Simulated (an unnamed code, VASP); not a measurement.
## Cross-check of MoSe2 between VASP and the unnamed code

Aim: how closely do two programs agree when they are given the same cell, functional and k mesh? The cell is taken from a series of runs on this material, whose earlier steps may have relaxed, scaled, displaced or heated it; both programs get it as it stands.

Program: the unnamed code. Level of theory: plane waves, with VASP 6.6.1 beside it; LDA. Results are calculated unless marked as measured.

## Step 1: The starting structure

Symmetry: P6_3/mmc, No. 194, hexagonal system. The conventional cell has a = 3.238 Å, b = 3.238 Å, c = 12.564 Å, α = 90.00°, β = 90.00°, γ = 120.00°. Nearest to Se lie 3 Mo at 2.50 Å. Mo has 6 Se at 2.50 Å nearest. Farther neighbours and most contacts between anions are not listed.

## Step 2: unnamed code: zone-centre phonons, LDA

The unnamed code runs on its PAW soft_1 files.

Second derivatives magnify differences that forces hide, and they need a tight electronic threshold.

input.yaml reads:

```yaml
crystal:
  lattice:
    - [3.2382814412, 0.0, 0.0]
    - [-1.6191407206, 2.8044339927, 0.0]
    - [0.0, 0.0, 12.5636281264]
  atoms:
    - { symbol: Se, position: [0.3333333333, 0.6666666667, 0.617972653] }
    - { symbol: Se, position: [0.6666666667, 0.3333333333, 0.117972653] }
    - { symbol: Se, position: [0.3333333333, 0.6666666667, 0.882027347] }
    - { symbol: Se, position: [0.6666666667, 0.3333333333, 0.382027347] }
    - { symbol: Mo, position: [0.3333333333, 0.6666666667, 0.25] }
    - { symbol: Mo, position: [0.6666666667, 0.3333333333, 0.75] }
kpoints:
  mp_grid: { grid: [12, 12, 3] }
hamiltonian:
  xc: lda
  pseudopotentials: { kind: paw, paw: { folder: soft_1 }, xc_functional: pbe }
scf:
  occupations: { method: fixed }
output:
  eigenvalues: true
phonons:
  method: dfpt
  dielectric: true
  rigid_motions: translations
```

Started as:

```sh
$ dft run input.yaml --threads 8 --pin off --max-ram 16384MiB --backend cpu --events-out ev --progress --plain --runs-dir out
```

Numbers of over 12 decimals in the logs are rounded to 6 here.

The log of the run:

```text
Engine: dft, aarch64-unknown-linux-gnu
Pseudopotentials: kind: paw
Pseudopotential: Se, paw, valence charge 16, recommended cutoff 420 eV (normal), soft_1/Se.paw
Pseudopotential: Mo, paw, valence charge 14, recommended cutoff 420 eV (normal), soft_1/Mo.paw
Functional definition: SPW92
  exchange = slater_x
  correlation = pw_c
Crystal: 6 atoms, lattice volume = 114.097 Å³
Basis set: ecut = 420 eV, 2273 PW (Γ), exchange–correlation on 48×48×180 points (8 copies of the dense FFT grid, shifted against one another)
Bands: 56, of which v1, the nominal top of the filled ones, is band 46 counted from 1 (45 counted from 0)
Symmetry: 24 space group operations
k-points: 121 of 432 (irreducible under 2 space group operations, time reversal used)
Non-local potential: Se, projectors of the file, l = 0: 2, l = 1: 2, l = 2: 3, l = 3: 1
Non-local potential: Mo, projectors of the file, l = 0: 3, l = 1: 2, l = 2: 2, l = 3: 1
PAW form: soft (Blöchl's): semilocal exchange-correlation on the pseudo side does not see the compensation charge
PAW frozen core: Se, regenerated for the run's functional, and the local potential with it (the file was generated under x = pbe(κ = 0.804, μ = 0.219515), c = pbe(β = 0.066725))
PAW frozen core: Mo, regenerated for the run's functional, and the local potential with it (the file was generated under x = pbe(κ = 0.804, μ = 0.219515), c = pbe(β = 0.066725))
PAW one-centre angular grid: Se, 590 points (default); XC on 64 Gauss nodes
PAW one-centre angular grid: Mo, 590 points (default); XC on 64 Gauss nodes
Initial density: superposition of atomic densities (chi_scale 0.1, normalization cell, long waves kept (reshape's long-wave potential 0.07 eV rms))
Initial wavefunctions: pseudopotential atomic-orbital guess
Functional: x = slater, c = lda
SCF iter   1: F=—  HF=-31224.868100 eV  |F-HF|=—  |Δ(HF+E_count)|=         —  Δρ=4.45e-2  dr2=6.02e0  ethr=3.10e-3  ⟨swp⟩=4.8  Hψ=20747  notcnv=0  defer=745
preconditioner: auto → Resta (q_TF=auto, 2.632 Å⁻¹)  ε∞=6.4  [insulator: Δε(μ)=0.632 eV  Ē_g=8.964 eV  n_scr=40 (ndim 8)  ℏωp=20.9 eV  f_vac=0.008  ε∞_Penn≈6.4]
SCF iter   2: F=—  HF=-31223.695261 eV  |F-HF|=—  |Δ(HF+E_count)|=    1.17e0  Δρ=2.73e-2  dr2=1.50e0  ethr=3.10e-3  ⟨swp⟩=2.0  Hψ=9219  notcnv=0  defer=582
SCF iter   3: F=—  HF=-31223.284750 eV  |F-HF|=—  |Δ(HF+E_count)|=   4.11e-1  Δρ=1.31e-2  dr2=6.02e-1  ethr=1.64e-3  ⟨swp⟩=2.5  Hψ=9833  notcnv=0  defer=517
SCF iter   4: F=—  HF=-31223.205445 eV  |F-HF|=—  |Δ(HF+E_count)|=   7.93e-2  Δρ=3.40e-3  dr2=1.59e-2  ethr=6.54e-4  ⟨swp⟩=2.0  Hψ=8026  notcnv=0  defer=908
SCF iter   5: F=—  HF=-31223.202439 eV  |F-HF|=—  |Δ(HF+E_count)|=   3.01e-3  Δρ=7.39e-4  dr2=1.83e-3  ethr=1.72e-5  ⟨swp⟩=2.0  Hψ=10893  notcnv=0  defer=968
SCF iter   6: F=—  HF=-31223.202263 eV  |F-HF|=—  |Δ(HF+E_count)|=   1.76e-4  Δρ=2.95e-4  dr2=1.12e-4  ethr=1.99e-6  ⟨swp⟩=2.0  Hψ=11985  notcnv=0  defer=963
SCF iter   7: F=—  HF=-31223.202181 eV  |F-HF|=—  |Δ(HF+E_count)|=   8.25e-5  Δρ=1.13e-4  dr2=3.52e-5  ethr=1.21e-7  ⟨swp⟩=2.0  Hψ=11847  notcnv=0  defer=366
SCF iter   8: F=—  HF=-31223.202181 eV  |F-HF|=—  |Δ(HF+E_count)|=   4.58e-7  Δρ=3.68e-5  dr2=1.06e-6  ethr=3.82e-8  ⟨swp⟩=2.0  Hψ=8204  notcnv=0  defer=253
SCF iter   9: F=—  HF=-31223.202182 eV  |F-HF|=—  |Δ(HF+E_count)|=   1.98e-6  Δρ=6.58e-6  dr2=5.63e-8  ethr=1.15e-9  ⟨swp⟩=2.0  Hψ=8512  notcnv=0  defer=253
SCF iter  10: F=—  HF=-31223.202183 eV  |F-HF|=—  |Δ(HF+E_count)|=   2.84e-8  Δρ=2.34e-6  dr2=3.55e-9  ethr=6.12e-11  ⟨swp⟩=2.0  Hψ=11825  notcnv=0  defer=253
SCF iter  11: F=—  HF=-31223.202183 eV  |F-HF|=—  |Δ(HF+E_count)|=  3.35e-10  Δρ=5.89e-7  dr2=2.24e-10  ethr=3.86e-12  ⟨swp⟩=2.0  Hψ=11840  notcnv=0  defer=253
SCF iter  12: F=-31223.202183 eV  HF=-31223.202183 eV  |F-HF|=2.18e-11  |Δ(HF+E_count)|=  5.09e-11  Δρ=1.29e-7  dr2=3.95e-11  ethr=1.00e-12  ⟨swp⟩=13.2  Hψ=37910  notcnv=0
SCF 1 converged in 12 iterations: F = -31223.202183 eV  dr2 = 3.95e-11
  greatest PAW one-centre occupation: 1.000 electrons in one spin orbital (limit 2), on the Se atom at site 2 (counted from 0), in its partial waves of l = 2
NSCF: frozen V_eff on 4 k-points
DFPT response loops at Γ: preconditioner auto → Resta (q_TF=auto, 2.632 Å⁻¹)  ε∞=9.4 (no band partly filled); β = 1.00, the filter's whole step (`scf.mixing.beta` (0.50) is not read by the response loops at its default; to damp them type it under 1.00, their step now; it binds the ground state too); Broyden in place of MSR1
── the response to a field inside a basis, on 12×12×4 k-points: an SCF that follows is theirs, and a resumed run solves both again ──
Bands: 47, of which v1, the nominal top of the filled ones, is band 46 counted from 1 (45 counted from 0)
k-points: 84 of 576 (irreducible under 8 space group operations)
Initial density: handed on by an earlier stage of this run
Initial wavefunctions: pseudopotential atomic-orbital guess (no wavefunctions were taken with the density)
Eigensolver: Dense (84 Hₖ)
SCF iter   1: F=—  HF=-31222.998363 eV  |F-HF|=—  |Δ(HF+E_count)|=         —  Δρ=5.62e-4  dr2=1.17e-4  ethr=1.00e-1
preconditioner: auto → Resta (q_TF=auto, 2.632 Å⁻¹)  ε∞=10.2  [insulator: Δε(μ)=0.740 eV  Ē_g=6.891 eV  n_scr=40 (ndim 8)  ℏωp=20.9 eV  f_vac=0.023  ε∞_Penn≈10.2]
SCF iter   2: F=—  HF=-31222.998381 eV  |F-HF|=—  |Δ(HF+E_count)|=   1.82e-5  Δρ=3.25e-4  dr2=4.44e-5  ethr=1.28e-7
SCF iter   3: F=—  HF=-31222.998391 eV  |F-HF|=—  |Δ(HF+E_count)|=   9.39e-6  Δρ=6.18e-5  dr2=7.85e-6  ethr=4.83e-8
SCF iter   4: F=—  HF=-31222.998389 eV  |F-HF|=—  |Δ(HF+E_count)|=   1.39e-6  Δρ=2.17e-5  dr2=5.67e-7  ethr=8.54e-9
SCF iter   5: F=-31222.998389 eV  HF=-31222.998389 eV  |F-HF|=2.49e-8  |Δ(HF+E_count)|=   5.38e-8  Δρ=6.76e-6  dr2=4.33e-8  ethr=6.16e-10
SCF 1 converged in 5 iterations: F = -31222.998389 eV  dr2 = 4.33e-8
  greatest PAW one-centre occupation: 1.000 electrons in one spin orbital (limit 2), on the Se atom at site 3 (counted from 0), in its partial waves of l = 2
DFPT response loops at Γ: preconditioner auto → Resta (q_TF=auto, 2.632 Å⁻¹)  ε∞=9.0 (no band partly filled); β = 1.00, the filter's whole step (`scf.mixing.beta` (0.50) is not read by the response loops at its default; to damp them type it under 1.00, their step now; it binds the ground state too); Broyden in place of MSR1
SCF converged after 12 iterations
Free energy (F): -31223.202183 eV
Harris-Foulkes:  -31223.202183 eV  (|F-HF|=2.18e-11)
Internal energy: -31223.202183 eV  (E = F + TS)
E sigma→0 (E₀):  -31223.202183 eV
Fermi energy:    12.901264 eV
--- Per-component energies (eV) ---
  E_band       = -1600.360745
  E_kinetic    = 1297.730341
  E_local      = -12128.743084  (includes V_loc(G=0)·N_el)
  E_nonlocal   = -1093.379864
  E_hartree    = 6117.225657
  E_xc         = -693.697382
  E_vxc        = -806.441288  (∫ρ·V_xc dr)
  E_paw        = -14383.403204  (= ΣΔE_a)
  E_vpaw       = -1103.976943  (= ΣTr[D̂ρ^β])
  E_aug_tail   = -0.001407  (compensation charges beyond the density's cutoff)
  E_ewald      = -10348.748312
  E_core_change = 9.815071  (= ΣΔE_core)
  E_smearing   = -0.000000  (= −TS)
  E_closure    = 0.000000  (closes the sum)
  Σ components = -31223.202183   (vs F -31223.202183, Δ=0.00e0)
--- Band table (eV; the first three rows and the last of 121) ---
  k-point 0: bands = [... 42 lower, 11.3488, 11.5488, 12.2421, 12.9013, 15.4204, 15.4204, 15.5151, 15.5151, ... 6 higher]
  k-point 1: bands = [... 42 lower, 11.3322, 11.3322, 12.5808, 12.8318, 15.4271, 15.4271, 15.4594, 15.4594, ... 6 higher]
  k-point 2: bands = [... 42 lower, 11.3405, 11.5827, 12.3792, 12.7125, 15.2056, 15.2244, 15.2926, 15.4028, ... 6 higher]
  k-point 120: bands = [... 42 lower, 10.5532, 10.8367, 11.9230, 12.0272, 14.1094, 14.4474, 14.8307, 14.9687, ... 6 higher]
--- Phonons (Γ-DFPT): 4 representative perturbations + reference, on 121 of 432 k-points (Σ response iterations 14) ---
  k mesh reduced under 2 symmetry operations, with k and −k counted as one. Each operation leaves every solved perturbation unchanged. A smaller set is not considered because the run solves the response to a homogeneous field
  ASR residual: 2.130e-4 → 0.000e0 eV/Å²; symmetrization residual: 3.714e-5 eV/Å²
  ASR residual per site (eV/Å²): 2.86e-5 2.86e-5 2.86e-5 2.86e-5 2.13e-4 2.13e-4
  Γ frequencies (cm⁻¹): 0.00 0.00 0.00 32.41 32.41 53.05 170.14 170.14 172.47 172.47 244.18 248.88 290.35 290.35 290.69 290.69 354.21 358.34
  ε∞ (high-frequency dielectric tensor):
       16.995627    -0.000000     0.000000
       -0.000000    16.995627     0.000000
        0.000000     0.000000     9.543656
  ε⁰ (static dielectric tensor: ions relaxed, cell fixed):
       17.601810    -0.000000    -0.000000
       -0.000000    17.601810     0.000000
       -0.000000     0.000000     9.726443
  ε⁰ − ε∞ (ionic part):
        0.606183    -0.000000    -0.000000
       -0.000000     0.606183     0.000000
       -0.000000     0.000000     0.182787
  softest optical mode at Γ: 32.41 cm⁻¹; the repairs (sum rule, projections) moved no ω² at Γ by more than (1.70 cm⁻¹)²
  Born effective charges Z* (e; rows j = field, columns β = displacement):
    site 0:
         0.94137   -0.00000   -0.00000
         0.00000    0.94137    0.00000
         0.00000    0.00000    0.62989
    site 1:
         0.94137    0.00000    0.00000
        -0.00000    0.94137    0.00000
         0.00000    0.00000    0.62989
    site 2:
         0.94137   -0.00000   -0.00000
         0.00000    0.94137    0.00000
        -0.00000    0.00000    0.62989
    site 3:
         0.94137    0.00000   -0.00000
        -0.00000    0.94137    0.00000
        -0.00000    0.00000    0.62989
    site 4:
        -1.88274    0.00000    0.00000
         0.00000   -1.88274   -0.00000
         0.00000   -0.00000   -1.25978
    site 5:
[...]
Z* charge neutrality: 2.821e-2 e pre-enforcement
  solved inside a basis spanned on kpoints, on 12×12×4 k-points, its susceptibility summed on 16×16×4: ε∞ is read to err by 9.4e-2, Z* by 2.8e-2 e (field_mesh: kpoints solves on kpoints); Z* is corrected for what the basis lacks
  optical modes at Γ without the LO–TO term, one row a degenerate level:
      ω (cm⁻¹)  modes    IR ((D/Å)²/amu)
[...]
optical modes at Γ + LO–TO along q̂ = [1.0000, 0.0000, 0.0000]:
      ω (cm⁻¹)  modes    IR ((D/Å)²/amu)
[...]
optical modes at Γ + LO–TO along q̂ = [0.0000, 1.0000, 0.0000]:
      ω (cm⁻¹)  modes    IR ((D/Å)²/amu)
[...]
optical modes at Γ + LO–TO along q̂ = [0.0000, 0.0000, 1.0000]:
      ω (cm⁻¹)  modes    IR ((D/Å)²/amu)
[...]
170.14      2             0.0000
        172.47      2             0.0000
        244.18      1             0.0000
        248.88      1             0.0000
        290.35      2             0.0000
        290.69      2             5.4804
        357.59      1             1.2268
        358.34      1             0.0000
```

Run time: 2.5 min. Hardware: 8 threads of Arm Neoverse V1, shared host; peak memory 3.3 GiB.

[end of part 1 of 3]

[Lines on the potential files, build, host, timing and source positions are cut from VASP's logs without a mark.]

[Logs are printed without paths, hosts, clocks, repeated set-up lines and the standing remarks that a program may print on its own settings, such as how far it seeks lower states.]

[Hosts, paths, dates, database ids (printed as entryN), source tags and the programs' standing remarks are cut or masked in the printed files.]

[VASP runs that did not converge can be left out without a line of their own.]
